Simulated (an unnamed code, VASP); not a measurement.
# Cross-check of RbHO between VASP and the unnamed code, part 2 of 2

Wanted: the spread between two codes on one cell, functional and k mesh. The cell is taken from a series of runs on this material, whose earlier steps may have relaxed, scaled, displaced or heated it; both programs get it as it stands.

VASP 6.6.1 and the unnamed code.

So far: The structure; the unnamed code: G0W0 gap, LDA.

### 3. VASP: G0W0 gap, LDA

Level of this step: G0W0 on LDA; plane waves and PAW (Rb_sv_GW, H_GW, O_GW) (VASP).

The same cell, functional (in two slightly different forms) and mesh now go to VASP, with its own data sets.

Lines of VASP's logs that name or quote its potential files are left out.

The run reads the wave functions of an earlier VASP run, which isn't shown here.

Contents of INCAR:

```
SYSTEM = RbHO
PREC = Accurate
ENCUT = 440
ISMEAR = 0
SIGMA = 0.01
LREAL = Auto
GGA = CA
NBANDS = 456
ALGO = EVGW0
NELMGW = 1
ENCUTGW = 60
NOMEGA = 64
PRECFOCK = Fast
NBANDSGW = 72
LWAVE = .FALSE.
LCHARG = .FALSE.
```

Contents of POSCAR:

```
RbHO
1.0
    4.1177926000    -10.7880896200      0.0000000000
    2.0588963000      5.3940448100      0.0000000000
    0.0000000000      0.0000000000      8.4053746600
Rb H O
8 8 8
Direct
    0.3187812484      0.3624375033      0.1333944757
    0.1812187516      0.6375624967      0.3833944757
    0.3187812484      0.3624375033      0.6333944757
    0.1812187516      0.6375624967      0.8833944757
    0.8187812484      0.3624375033      0.1333944757
    0.6812187516      0.6375624967      0.3833944757
    0.8187812484      0.3624375033      0.6333944757
    0.6812187516      0.6375624967      0.8833944757
    0.4850665103      0.0298669794      0.2005876350
    0.0149334897      0.9701330206      0.4505876350
    0.4850665103      0.0298669794      0.7005876350
    0.0149334897      0.9701330206      0.9505876350
    0.9850665103      0.0298669794      0.2005876350
    0.5149334897      0.9701330206      0.4505876350
    0.9850665103      0.0298669794      0.7005876350
    0.5149334897      0.9701330206      0.9505876350
    0.4536419470      0.0927161060      0.1137138943
    0.0463580530      0.9072838940      0.3637138943
    0.4536419470      0.0927161060      0.6137138943
    0.0463580530      0.9072838940      0.8637138943
    0.9536419470      0.0927161060      0.1137138943
    0.5463580530      0.9072838940      0.3637138943
    0.9536419470      0.0927161060      0.6137138943
    0.5463580530      0.9072838940      0.8637138943
```

Contents of KPOINTS:

```
Automatic mesh
0
Gamma
2 4 1
0 0 0
```

Potentials, in the order of the species: Rb_sv_GW, H_GW and O_GW (LDA family, release 64).

The run is started by

```sh
$ export OMP_NUM_THREADS=3
$ mpirun -np 1 vasp_std
```

Numbers of over 12 decimals in the logs are rounded to 6 here.

Output:

```text
[banner, memory and clock lines left out]
running    1 mpi-ranks, on    1 nodes
 distrk:  each k-point on    1 cores,    1 groups
 distr:  one band on    1 cores,    1 groups
 Offloading initialized ...    1 GPUs detected
 POSCAR found type information on POSCAR RbH O
 POSCAR found :  3 types and      24 ions
|                                                                             |
|           W    W    AA    RRRRR   N    N  II  N    N   GGGG   !!!           |
|           W    W   A  A   R    R  NN   N  II  NN   N  G    G  !!!           |
|           W    W  A    A  R    R  N N  N  II  N N  N  G       !!!           |
|           W WW W  AAAAAA  RRRRR   N  N N  II  N  N N  G  GGG   !            |
|           WW  WW  A    A  R   R   N   NN  II  N   NN  G    G                |
|           W    W  A    A  R    R  N    N  II  N    N   GGGG   !!!           |
|                                                                             |
|     The default for ENCUTGWSOFT is different in this version of VASP.       |
|     please manually set ENCUTGWSOFT =60 in the INCAR file.                  |
|                                                                             |

 LDA part: xc-table for (Slater(with rela. corr.)+CA(PZ))
 , standard interpolation
|                                                                             |
|           W    W    AA    RRRRR   N    N  II  N    N   GGGG   !!!           |
|           W    W   A  A   R    R  NN   N  II  NN   N  G    G  !!!           |
|           W    W  A    A  R    R  N N  N  II  N N  N  G       !!!           |
|           W WW W  AAAAAA  RRRRR   N  N N  II  N  N N  G  GGG   !            |
|           WW  WW  A    A  R   R   N   NN  II  N   NN  G    G                |
|           W    W  A    A  R    R  N    N  II  N    N   GGGG   !!!           |
|                                                                             |
|     Your reciprocal lattice and k-lattice belong to different lattice       |
|     classes:                                                                |
|                                                                             |
|        The reciprocal lattice is simple monoclinic,                         |
|        whereas your k-lattice is base centered orthorhombic.                |
|                                                                             |
|     Results are often still useful ...                                      |
|                                                                             |

 found WAVECAR, reading the header
 POSCAR, INCAR and KPOINTS ok, starting setup
 FFT: planning ... GRIDC
 FFT: planning ... GRID_SOFT
 FFT: planning ... GRID
 reading WAVECAR
 the WAVECAR file was read successfully
 initial charge from wavefunction

 The Fermi energy was updated, please check that it is located mid-gap
 values below the HOMO (VB) or above the LUMO (CB) will cause erroneous energies
 E-fermi :   2.0906

 calculate exact exchange contribution
 the WAVEDER file was read successfully
energies w=
    0.000    0.000    0.655    0.000    1.308    0.000    1.958    0.000
    2.604    0.000    3.244    0.000    3.878    0.000    4.505    0.000
    5.124    0.000    5.734    0.000    6.336    0.000    6.930    0.000
    7.515    0.000    8.093    0.000    8.663    0.000    9.227    0.000
    9.785    0.000   10.338    0.000   10.887    0.000   11.432    0.000
   11.976    0.000   12.519    0.000   13.062    0.000   13.606    0.000
   14.154    0.000   14.705    0.000   15.263    0.000   15.828    0.000
   16.402    0.000   16.987    0.000   17.585    0.000   18.199    0.000
   18.830    0.000   19.482    0.000   20.156    0.000   20.858    0.000
   21.590    0.000   22.357    0.000   23.163    0.000   24.014    0.000
   24.917    0.000   25.879    0.000   26.909    0.000   28.018    0.000
   29.217    0.000   30.521    0.000   31.949    0.000   33.522    0.000
   35.268    0.000   37.219    0.000   39.419    0.000   41.922    0.000
   44.799    0.000   48.144    0.000   52.085    0.000   56.799    0.000
   62.539    0.000   69.680    0.000   78.801    0.000   90.848    0.000
  107.478    0.000  131.876    0.000  171.062    0.000  244.135    0.000
|                                                                             |
|           W    W    AA    RRRRR   N    N  II  N    N   GGGG   !!!           |
|           W    W   A  A   R    R  NN   N  II  NN   N  G    G  !!!           |
|           W    W  A    A  R    R  N N  N  II  N N  N  G       !!!           |
|           W WW W  AAAAAA  RRRRR   N  N N  II  N  N N  G  GGG   !            |
|           WW  WW  A    A  R   R   N   NN  II  N   NN  G    G                |
|           W    W  A    A  R    R  N    N  II  N    N   GGGG   !!!           |
|                                                                             |
|     Your reciprocal lattice and k-lattice belong to different lattice       |
|     classes:                                                                |
|                                                                             |
|        The reciprocal lattice is simple monoclinic,                         |
|        whereas your k-lattice is base centered orthorhombic.                |
|                                                                             |
|     Results are often still useful ...                                      |
|                                                                             |

 responsefunction array rank=     402
 LDA part: xc-table for (Slater(with rela. corr.)+CA(PZ))
 , standard interpolation

 allocating  64 responsefunctions rank=   402
 shmem allocating  64 responsefunctions rank=   402
 response function shared by NCSHMEM nodes    1
 Doing            64  frequencies on each core in blocks of            64
NQ=   1    0.0000    0.0000    0.0000,
|.........|.........|.........|.........|.........|.........|.........|.........
 performed        795000 updates of chi_q(r,r)
 total number of BLAS operations       1023.20 Gflops
NQ=   2    0.5000    0.0000    0.0000,
|.........|.........|.........|.........|.........|.........|.........|.........
 performed       1590000 updates of chi_q(r,r)
 total number of BLAS operations       2051.51 Gflops
NQ=   3    0.0000    0.2500    0.0000,
|.........|.........|.........|.........|.........|.........|.........|.........
 performed       2516000 updates of chi_q(r,r)
 total number of BLAS operations       3225.88 Gflops
NQ=   4    0.5000    0.2500    0.0000,
|.........|.........|.........|.........|.........|.........|.........|.........
 performed       3442000 updates of chi_q(r,r)
 total number of BLAS operations       4412.08 Gflops
NQ=   5    0.0000    0.5000    0.0000,
|.........|.........|.........|.........|.........|.........|.........|.........
 performed       4237000 updates of chi_q(r,r)
 total number of BLAS operations       5379.91 Gflops
NQ=   6    0.5000    0.5000    0.0000,
|.........|.........|.........|.........|.........|.........|.........|.........
 performed       5032000 updates of chi_q(r,r)
 total number of BLAS operations       6367.70 Gflops
 resolving degeneracies of screened two electron integrals

 calculate QP shifts <psi_nk| G(iteration)W_0 |psi_nk>: iteration 1
|                                                                             |
|           W    W    AA    RRRRR   N    N  II  N    N   GGGG   !!!           |
|           W    W   A  A   R    R  NN   N  II  NN   N  G    G  !!!           |
|           W    W  A    A  R    R  N N  N  II  N N  N  G       !!!           |
|           W WW W  AAAAAA  RRRRR   N  N N  II  N  N N  G  GGG   !            |
|           WW  WW  A    A  R   R   N   NN  II  N   NN  G    G                |
|           W    W  A    A  R    R  N    N  II  N    N   GGGG   !!!           |
|                                                                             |
|     Your reciprocal lattice and k-lattice belong to different lattice       |
|     classes:                                                                |
|                                                                             |
|        The reciprocal lattice is simple monoclinic,                         |
|        whereas your k-lattice is base centered orthorhombic.                |
|                                                                             |
|     Results are often still useful ...                                      |
|                                                                             |

 entering main loop
```

OUTCAR, selected parts (step 3):

```text
ion  position               nearest neighbor table
   1  0.319  0.362  0.133-
   2  0.181  0.638  0.383-
   3  0.319  0.362  0.633-
   4  0.181  0.638  0.883-
   5  0.819  0.362  0.133-
   6  0.681  0.638  0.383-
   7  0.819  0.362  0.633-
   8  0.681  0.638  0.883-
   9  0.485  0.030  0.201-  17 1.00
  10  0.015  0.970  0.451-  18 1.00
  11  0.485  0.030  0.701-  19 1.00
  12  0.015  0.970  0.951-  20 1.00
  13  0.985  0.030  0.201-  21 1.00
  14  0.515  0.970  0.451-  22 1.00
  15  0.985  0.030  0.701-  23 1.00
  16  0.515  0.970  0.951-  24 1.00
  17  0.454  0.093  0.114-   9 1.00
  18  0.046  0.907  0.364-  10 1.00
  19  0.454  0.093  0.614-  11 1.00
  20  0.046  0.907  0.864-  12 1.00
  21  0.954  0.093  0.114-  13 1.00
  22  0.546  0.907  0.364-  14 1.00
  23  0.954  0.093  0.614-  15 1.00
  24  0.546  0.907  0.864-  16 1.00

  LATTYP: Found a simple monoclinic cell.
 ALAT       =     5.7736274028
 B/A-ratio  =     1.4558221502
 C/A-ratio  =     1.4203270763
 COS(beta)  =    -0.3459312340

 Subroutine GETGRP returns: Found  2 space group operations
 (whereof  1 operations were pure point group operations)

The static configuration has the point symmetry C_1 .
 The point group associated with its full space group is C_2 .

 Found      6 irreducible k-points:

   k-points           NKPTS =      6   k-points in BZ     NKDIM =      8   number of bands    NBANDS=    456

   dimension x,y,z NGX =    80 NGY =   40 NGZ =   60
   dimension x,y,z NGXF=   160 NGYF=   80 NGZF=  120

   ENCUT  =  440.0 eV  32.34 Ry    5.69 a.u.  19.75  9.87 14.38*2*pi/ulx,y,z

   NELECT =     128.0000    total number of electrons

  energy-cutoff  :      440.00
  volume of cell :      373.39
      direct lattice vectors                 reciprocal lattice vectors
     4.117792600-10.788089620  0.000000000     0.121424280 -0.046347409  0.000000000
     2.058896300  5.394044810  0.000000000     0.242848559  0.092694818 -0.000000000
     0.000000000  0.000000000  8.405374660    -0.000000000  0.000000000  0.118971496

 k-points in reciprocal lattice and weights: Automatic mesh
   0.00000000  0.00000000  0.00000000       0.125
   0.50000000  0.00000000  0.00000000       0.125
   0.00000000  0.25000000  0.00000000       0.250
   0.50000000  0.25000000  0.00000000       0.250
   0.00000000  0.50000000  0.00000000       0.125
   0.50000000  0.50000000  0.00000000       0.125

 E-fermi :   2.0906

 QP shifts <psi_nk| G(iteration)W_0 |psi_nk>: iteration 1
 for sc-GW calculations column KS-energies equals QP-energies in previous step
 and V_xc(KS)=  KS-energies - (<T + V_ion + V_H > + <T+V_H+V_ion>^1  + <V_x>^1)
 k-point   1 :       0.0000    0.0000    0.0000
  band No.  KS-energies  QP-energies   sigma(KS)   V_xc(KS)     V^pw_x(r,r')   Z            occupation Imag(sigma)
    ...
     61       0.1425      -0.8004     -19.6473     -18.4041     -23.8746       0.7585       2.0000       0.1065
     62       0.1539      -0.8295     -19.5307     -18.2363     -23.7189       0.7598       2.0000       0.1055
     63       0.1539      -0.8295     -19.5307     -18.2363     -23.7189       0.7598       2.0000       0.1055
     64       0.4259      -0.5689     -19.8526     -18.5338     -24.1594       0.7543       2.0000       0.1056
     65       3.7553       5.0092      -7.6678      -9.1382      -4.5346       0.8528       0.0000      -0.0561
     66       5.5092       6.9098      -6.4290      -8.0752      -3.2655       0.8508       0.0000      -0.0605
     67       6.1815       7.6913      -7.5683      -9.3664      -4.4671       0.8397       0.0000      -0.0649
     68       6.1815       7.6913      -7.5683      -9.3664      -4.4671       0.8397       0.0000      -0.0649
    ...

 k-point   2 :       0.5000    0.0000    0.0000
  band No.  KS-energies  QP-energies   sigma(KS)   V_xc(KS)     V^pw_x(r,r')   Z            occupation Imag(sigma)
    ...
     61       0.0512      -0.9205     -19.3488     -18.0656     -23.5033       0.7573       2.0000       0.1065
     62       0.0512      -0.9205     -19.3488     -18.0656     -23.5033       0.7573       2.0000       0.1065
     63       0.1522      -0.8649     -19.2792     -17.9364     -23.4644       0.7575       2.0000       0.1068
     64       0.1522      -0.8649     -19.2792     -17.9364     -23.4644       0.7575       2.0000       0.1068
     65       5.0659       6.4751      -8.8477     -10.5308      -5.8974       0.8373       0.0000      -0.0594
     66       5.0659       6.4751      -8.8477     -10.5308      -5.8974       0.8373       0.0000      -0.0594
     67       6.2719       7.7470      -7.2296      -8.9911      -4.1249       0.8374       0.0000      -0.0665
     68       6.2719       7.7470      -7.2296      -8.9911      -4.1249       0.8374       0.0000      -0.0665
    ...

 k-point   3 :       0.0000    0.2500    0.0000
  band No.  KS-energies  QP-energies   sigma(KS)   V_xc(KS)     V^pw_x(r,r')   Z            occupation Imag(sigma)
    ...
     61       0.0913      -0.9022     -19.4536     -18.1395     -23.6657       0.7560       2.0000       0.1074
     62       0.0913      -0.9022     -19.4536     -18.1395     -23.6657       0.7560       2.0000       0.1074
     63       0.0992      -0.9385     -19.1480     -17.7734     -23.3486       0.7549       2.0000       0.1086
     64       0.1522      -0.8638     -19.2792     -17.9364     -23.4644       0.7567       2.0000       0.1068
     65       5.0659       6.4767      -8.8476     -10.5308      -5.8973       0.8382       0.0000      -0.0594
     66       5.7771       7.2467      -8.2551     -10.0142      -5.2340       0.8354       0.0000      -0.0641
     67       6.0385       7.4857      -7.3322      -9.0541      -4.2085       0.8404       0.0000      -0.0658
     68       6.1483       7.6361      -7.0468      -8.8102      -3.8596       0.8438       0.0000      -0.0646
    ...

 k-point   4 :       0.5000    0.2500    0.0000
  band No.  KS-energies  QP-energies   sigma(KS)   V_xc(KS)     V^pw_x(r,r')   Z            occupation Imag(sigma)
    ...
     61       0.1012      -0.8422     -19.6116     -18.3673     -23.8327       0.7582       2.0000       0.1068
     62       0.1457      -0.8363     -19.5141     -18.2189     -23.7081       0.7582       2.0000       0.1059
     63       0.1457      -0.8363     -19.5141     -18.2189     -23.7081       0.7582       2.0000       0.1059
     64       0.4205      -0.5730     -19.8683     -18.5493     -24.1842       0.7533       2.0000       0.1058
     65       4.4806       5.8145      -8.2978      -9.8791      -5.2616       0.8435       0.0000      -0.0579
     66       5.5536       6.9670      -6.5880      -8.2562      -3.4446       0.8473       0.0000      -0.0612
     67       6.0248       7.5432      -7.0317      -8.8243      -3.8290       0.8470       0.0000      -0.0627
     68       6.0248       7.5432      -7.0317      -8.8243      -3.8290       0.8470       0.0000      -0.0627
    ...

[... 2 further parts left out ...]
```

### 4. Differences

Known differences besides the potentials themselves: the two LDA forms differ slightly; fixed occupations in the unnamed code, narrow Gaussian smearing in VASP; the cutoff is 420 eV in the unnamed code and 440 eV in VASP (PREC = Accurate, projectors in real space); VASP's log shows a relativistic correction to its local exchange, the unnamed code's none; the unnamed code integrates over frequency by contour deformation, VASP on a grid of NOMEGA points; the unnamed code's G0W0 levels solve the quasiparticle equation, VASP's are linearised. Total energies have different zeros and are not compared.

Compared:

| quantity | unnamed code | VASP | difference |
| --- | --- | --- | --- |
| G0W0 gap on the mesh (eV) | 5.54 | 5.58 | -0.04 |
| Kohn-Sham gap under it (eV) | 3.32 | 3.33 | -0.01 |

### 5. Results

```yaml
difference_in_g0w0_gap_on_the_mesh_g0w0_gap_lda: -0.042 eV
```

**Reading.** The difference in G0W0 gap on the mesh is -0.042 eV (G0W0 gap, LDA). Such differences can come from data sets, numerical settings and the points named under the comparisons, not from the functional's error against experiment.

[Lines on the potential files, build, host, timing and source positions are cut from VASP's logs without a mark.]

[Logs are printed without paths, hosts, clocks, repeated set-up lines and the standing remarks that a program may print on its own settings, such as how far it seeks lower states.]

[Hosts, paths, dates, database ids (printed as entryN), source tags and the programs' standing remarks are cut or masked in the printed files.]

[VASP runs that did not converge can be left out without a line of their own.]
